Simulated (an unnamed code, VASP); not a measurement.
# GeS: VASP beside the unnamed code, part 2 of 2

Wanted: the spread between two codes on one cell, functional and k mesh. The cell is taken from a series of runs on this material, whose earlier steps may have relaxed, scaled, displaced or heated it; both programs get it as it stands.

VASP 6.6.1 and the unnamed code.

So far: Starting point; the unnamed code: relaxation of cell and atoms, PBE; VASP: relaxation of cell and atoms, PBE.

## 3. VASP: relaxation of cell and atoms, PBE (continued)

Level of this step: PBE; plane waves and PAW (Ge_d, S) (VASP).

Numbers of over 12 decimals in the logs are rounded to 6 here.

From OUTCAR (step 3):

```text
ion  position               nearest neighbor table
   1  0.126  0.250  0.134-   8 2.46   8 2.46   7 2.46
   2  0.374  0.750  0.634-   7 2.46   7 2.46   8 2.46
   3  0.626  0.250  0.366-   6 2.46   6 2.46   5 2.46
   4  0.874  0.750  0.866-   5 2.46   5 2.46   6 2.46
   5  0.847  0.250  0.503-   4 2.46   4 2.46   3 2.46
   6  0.653  0.750  0.003-   3 2.46   3 2.46   4 2.46
   7  0.347  0.250  0.997-   2 2.46   2 2.46   1 2.46
   8  0.153  0.750  0.497-   1 2.46   1 2.46   2 2.46

  LATTYP: Found a simple orthorhombic cell.
 ALAT       =     3.6676990000
 B/A-ratio  =     1.2141716100
 C/A-ratio  =     2.9402876299

 Subroutine GETGRP returns: Found  8 space group operations
 (whereof  2 operations were pure point group operations)

The static configuration has the point symmetry S_2 .
 The point group associated with its full space group is D_2h.

 Found     60 irreducible k-points:

   k-points           NKPTS =     60   k-points in BZ     NKDIM =     60   number of bands    NBANDS=     49

   dimension x,y,z NGX =    80 NGY =   28 NGZ =   32
   dimension x,y,z NGXF=   160 NGYF=   56 NGZF=   64

   ENCUT  =  500.0 eV  36.75 Ry    6.06 a.u.  19.66  6.69  8.12*2*pi/ulx,y,z

   NELECT =      80.0000    total number of electrons

 k-points in reciprocal lattice and weights: Automatic mesh
   0.00000000  0.00000000  0.00000000       0.005
   0.25000000  0.00000000  0.00000000       0.010
   0.50000000  0.00000000  0.00000000       0.005
   0.00000000  0.12500000  0.00000000       0.010
   0.25000000  0.12500000  0.00000000       0.021
   0.50000000  0.12500000  0.00000000       0.010
   0.00000000  0.25000000  0.00000000       0.010
   0.25000000  0.25000000  0.00000000       0.021
   0.50000000  0.25000000  0.00000000       0.010
[...]
0.25000000  0.50000000  0.50000000       0.010
   0.50000000  0.50000000  0.50000000       0.005

 average (electrostatic) potential at core
       1 -74.7538       2 -74.7538       3 -74.7538       4 -74.7539       5 -87.1337
       6 -87.1336       7 -87.1336       8 -87.1336

 E-fermi :   4.9214

 k-point     1 :       0.0000    0.0000    0.0000
  band No.  band energies     occupation
    ...
     36       2.3217      2.00000
     37       2.7211      2.00000
     38       3.4517      2.00000
     39       3.5133      2.00000
     40       4.3107      2.00000
     41       5.5320      0.00000
     42       6.8640      0.00000
     43       7.0569      0.00000
     44       7.2602      0.00000
     45       7.4530      0.00000
    ...

 k-point     2 :       0.2500    0.0000    0.0000
  band No.  band energies     occupation
    ...
     36       2.3926      2.00000
     37       2.6711      2.00000
     38       2.9787      2.00000
     39       3.6691      2.00000
     40       4.2150      2.00000
     41       6.0455      0.00000
     42       6.7973      0.00000
     43       6.9559      0.00000
     44       7.1236      0.00000
     45       7.6409      0.00000
    ...

 k-point     3 :       0.5000    0.0000    0.0000
  band No.  band energies     occupation
    ...
     36       2.4105      2.00000
     37       2.5414      2.00000
     38       2.5414      2.00000
     39       3.9576      2.00000
     40       3.9576      2.00000
     41       6.6726      0.00000
     42       6.6726      0.00000
     43       6.9041      0.00000
     44       6.9042      0.00000
     45       7.9782      0.00000
    ...

  Total       -0.0276197      0.0287082     -0.0134563      0.0000000      0.0000000      0.0000000
  in kB       -0.2518645      0.2617907     -0.1227082      0.0000000      0.0000000      0.0000000
  external PRESSURE =      -0.0375940 kB  Pullay stress =       0.0000000 kB

  energy-cutoff  :      500.00
  volume of cell :      175.70
      direct lattice vectors                 reciprocal lattice vectors
    10.777651496  0.000000000  0.000000000     0.092784592  0.000000000  0.000000000
     0.000000000  3.661678585  0.000000000     0.000000000  0.273098792  0.000000000
     0.000000000 -0.000000000  4.452035333     0.000000000  0.000000000  0.224616367

 POSITION                                       TOTAL-FORCE (eV/Angst)
 -----------------------------------------------------------------------------------
      1.35722      0.91542      0.59706        -0.001432     -0.000000      0.000468
      4.03161      2.74626      2.82308         0.001432      0.000000      0.000468
      6.74604      0.91542      1.62895        -0.001432     -0.000000     -0.000468
      9.42044      2.74626      3.85497         0.001432      0.000000     -0.000468
      9.13015      0.91542      2.23945         0.003679     -0.000000      0.000256
      7.03633      2.74626      0.01344        -0.003679      0.000000      0.000256
      3.74132      0.91542      4.43860         0.003679      0.000000     -0.000256
      1.64751      2.74626      2.21258        -0.003679      0.000000     -0.000256
 -----------------------------------------------------------------------------------
    total drift:                               -0.002829      0.001059      0.002779

  FREE ENERGIE OF THE ION-ELECTRON SYSTEM (eV)
  ---------------------------------------------------
  free  energy   TOTEN  =       -36.6497277395 eV

  energy  without entropy=      -36.6497277395  energy(sigma->0) =      -36.64972774

 reached required accuracy - stopping structural energy minimisation

 total charge
# of ion       s       p       d       tot
------------------------------------------
    1        1.310   0.792  10.033  12.135
    2        1.310   0.792  10.033  12.135
    3        1.310   0.792  10.033  12.135
    4        1.310   0.792  10.033  12.135
    5        1.353   2.336   0.000   3.689
    6        1.353   2.336   0.000   3.689
    7        1.353   2.336   0.000   3.689
    8        1.353   2.336   0.000   3.689
--------------------------------------------------
tot         10.654  12.511  40.133  63.299

[... 3 further parts left out ...]
```

CONTCAR:

```
GeS
   1.00000000000000
    10.7776514959669214    0.0000000000000000    0.0000000000000000
     0.0000000000000000    3.6616785849625995    0.0000000000000000
     0.0000000000000000   -0.0000000000000000    4.4520353327180793
  Ge              S
     4     4
Direct
     0.1259286641425180    0.2500000682000021    0.1341103340468378
     0.3740713358574820    0.7499999317999979    0.6341101094468371
     0.6259287569425186    0.2500000682000021    0.3658896659531621
     0.8740713358574820    0.7499999317999979    0.8658896659531621
     0.8471368847112397    0.2500000682000021    0.5030177192973384
     0.6528631152887603    0.7499999317999979    0.0030179437973446
     0.3471368847112396    0.2500000682000021    0.9969820562026555
     0.1528631152887604    0.7499999317999979    0.4969820562026553
```

## 4. Differences

Known differences besides the potentials themselves: fixed occupations in the unnamed code, narrow Gaussian smearing in VASP; the cutoff is 420 eV in the unnamed code and 500 eV in VASP; the unnamed code adds a Pulay correction to the stress that steers its cell, VASP none. Total energies have different zeros and are not compared.

Compared:

| quantity | unnamed code | VASP | difference |
| --- | --- | --- | --- |
| volume (Å³) | 176.16 | 175.70 | +0.27 % |
| edge a after relaxation, in the typed setting (Å) | 10.784 | 10.778 | +0.06 % |
| edge b after relaxation, in the typed setting (Å) | 3.667 | 3.662 | +0.14 % |
| edge c after relaxation, in the typed setting (Å) | 4.455 | 4.452 | +0.06 % |

## 5. Results

```
difference in volume (relaxation of cell and atoms, PBE) : 0.27 %
```

The difference in volume is 0.27 % (relaxation of cell and atoms, PBE), within the 1.2 % picked in this series as the mark of a large difference, as far as the stopping tolerances let one tell. Such differences can come from data sets, numerical settings and the points named under the comparisons, not from the functional's error against experiment.

Run times and hardware (cell relaxation, PBE, GeS, 8 atoms, k-mesh 4×8×6), on shared hosts:

| program | cutoff | hardware | wall time |
| --- | --- | --- | --- |
| VASP | 500 eV | 2 MPI ranks of Intel Xeon Platinum 8259CL at 2.50GHz (Skylake/Cascade Lake) | not given |
| unnamed code | 420 eV | 1 × NVIDIA GB200 with 16 threads of Arm Neoverse V2 | 4 s |

[Lines on the potential files, build, host, timing and source positions are cut from VASP's logs without a mark.]

[Logs are printed without paths, hosts, clocks, repeated set-up lines and the standing remarks that a program may print on its own settings, such as how far it seeks lower states.]

[Hosts, paths, dates, database ids (printed as entryN), source tags and the programs' standing remarks are cut or masked in the printed files.]

[VASP runs that did not converge can be left out without a line of their own.]
